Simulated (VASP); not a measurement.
# Si: relaxation of cell and atoms with BLYP+D4

Si:

```
Si
1.0
     3.83132    0.00000    0.00000
    -1.91566    3.31802    0.00000
     0.00000    0.00000    6.33262
Si
4
Direct
  0.66667 0.33333 0.93699
  0.33333 0.66667 0.43699
  0.66667 0.33333 0.56301
  0.33333 0.66667 0.06301
```

```yaml
Program: VASP 6.6.1
Task: relaxation of cell and atoms
Functional: BLYP
Dispersion: D4
Potentials_or_basis: VASP PAW PBE potentials, release 64 (Si)
Cutoff: 600 eV
k_mesh: 8 × 8 × 4
Occupations: fermi-dirac, width 0.05 eV
Spin: no spin polarisation
Dipole_correction: no
Further_INCAR_settings: ALGO = Normal; EDIFF = 1e-06; IBRION = 2; EDIFFG = -0.01; NSW = 60; ISIF = 3
```

The relaxed volume is 19.98 Å³/atom, the relaxed cell is a = 3.820 Å, b = 3.820 Å, c = 6.322 Å, α = 90.00°, β = 90.00°, γ = 120.00° and the space group after relaxing (to 0.05 Å) is P6_3/mmc (No. 194). The energy gained by relaxing is 0.3 meV/atom and the ionic steps are 4. The pressure after relaxing is 0.0 GPa. The band gap on the k mesh is 0.65 eV, indirect (least direct gap 1.20 eV) and the dispersion energy per atom is -0.634 eV.

Step by step:
| step | energy change (eV) | largest force (eV/Å) | pressure (GPa) | volume (Å³) |
| --- | --- | --- | --- | --- |
| 1 | 0.0000 | 0.0068 | -0.65 | 80.50 |
| 2 | -0.0008 | 0.0178 | 0.39 | 79.56 |
| 3 | -0.0013 | 0.0137 | 0.01 | 79.90 |
| 4 | -0.0013 | 0.0007 | 0.00 | 79.90 |

Final structure:
```
Si
1.0
     3.82021    0.00000    0.00000
    -1.91010    3.30840    0.00000
     0.00000    0.00000    6.32219
Si
4
Direct
  0.66667 0.33333 0.93686
  0.33333 0.66667 0.43686
  0.66667 0.33333 0.56314
  0.33333 0.66667 0.06314
```

Levels at points of the mesh, in eV from the valence-band top:
| k point | band 6 | band 7 | band 8 | band 9 | band 10 | band 11 |
| --- | --- | --- | --- | --- | --- | --- |
| (0.00, 0.00, 0.00) | -0.36 | 0.00 | 0.00 | 1.20 | 2.16 | 2.16 |
| (0.50, 0.00, 0.00) | -2.98 | -2.88 | -1.41 | 0.65 | 2.51 | 3.16 |
| (0.00, 0.00, 0.50) | -0.90 | -0.90 | -0.90 | 1.97 | 1.97 | 3.15 |
| (0.50, 0.00, 0.50) | -2.41 | -2.36 | -2.36 | 1.09 | 1.09 | 1.90 |

It took 80 s on 1 thread of Intel(R) Xeon(R) 6975P-C (Granite Rapids), with other jobs on the host, peak memory 0.21 GiB.

Caveat: the PAW data sets were made with another functional, which shifts forces and pressure a little. A k mesh can miss the band edges.
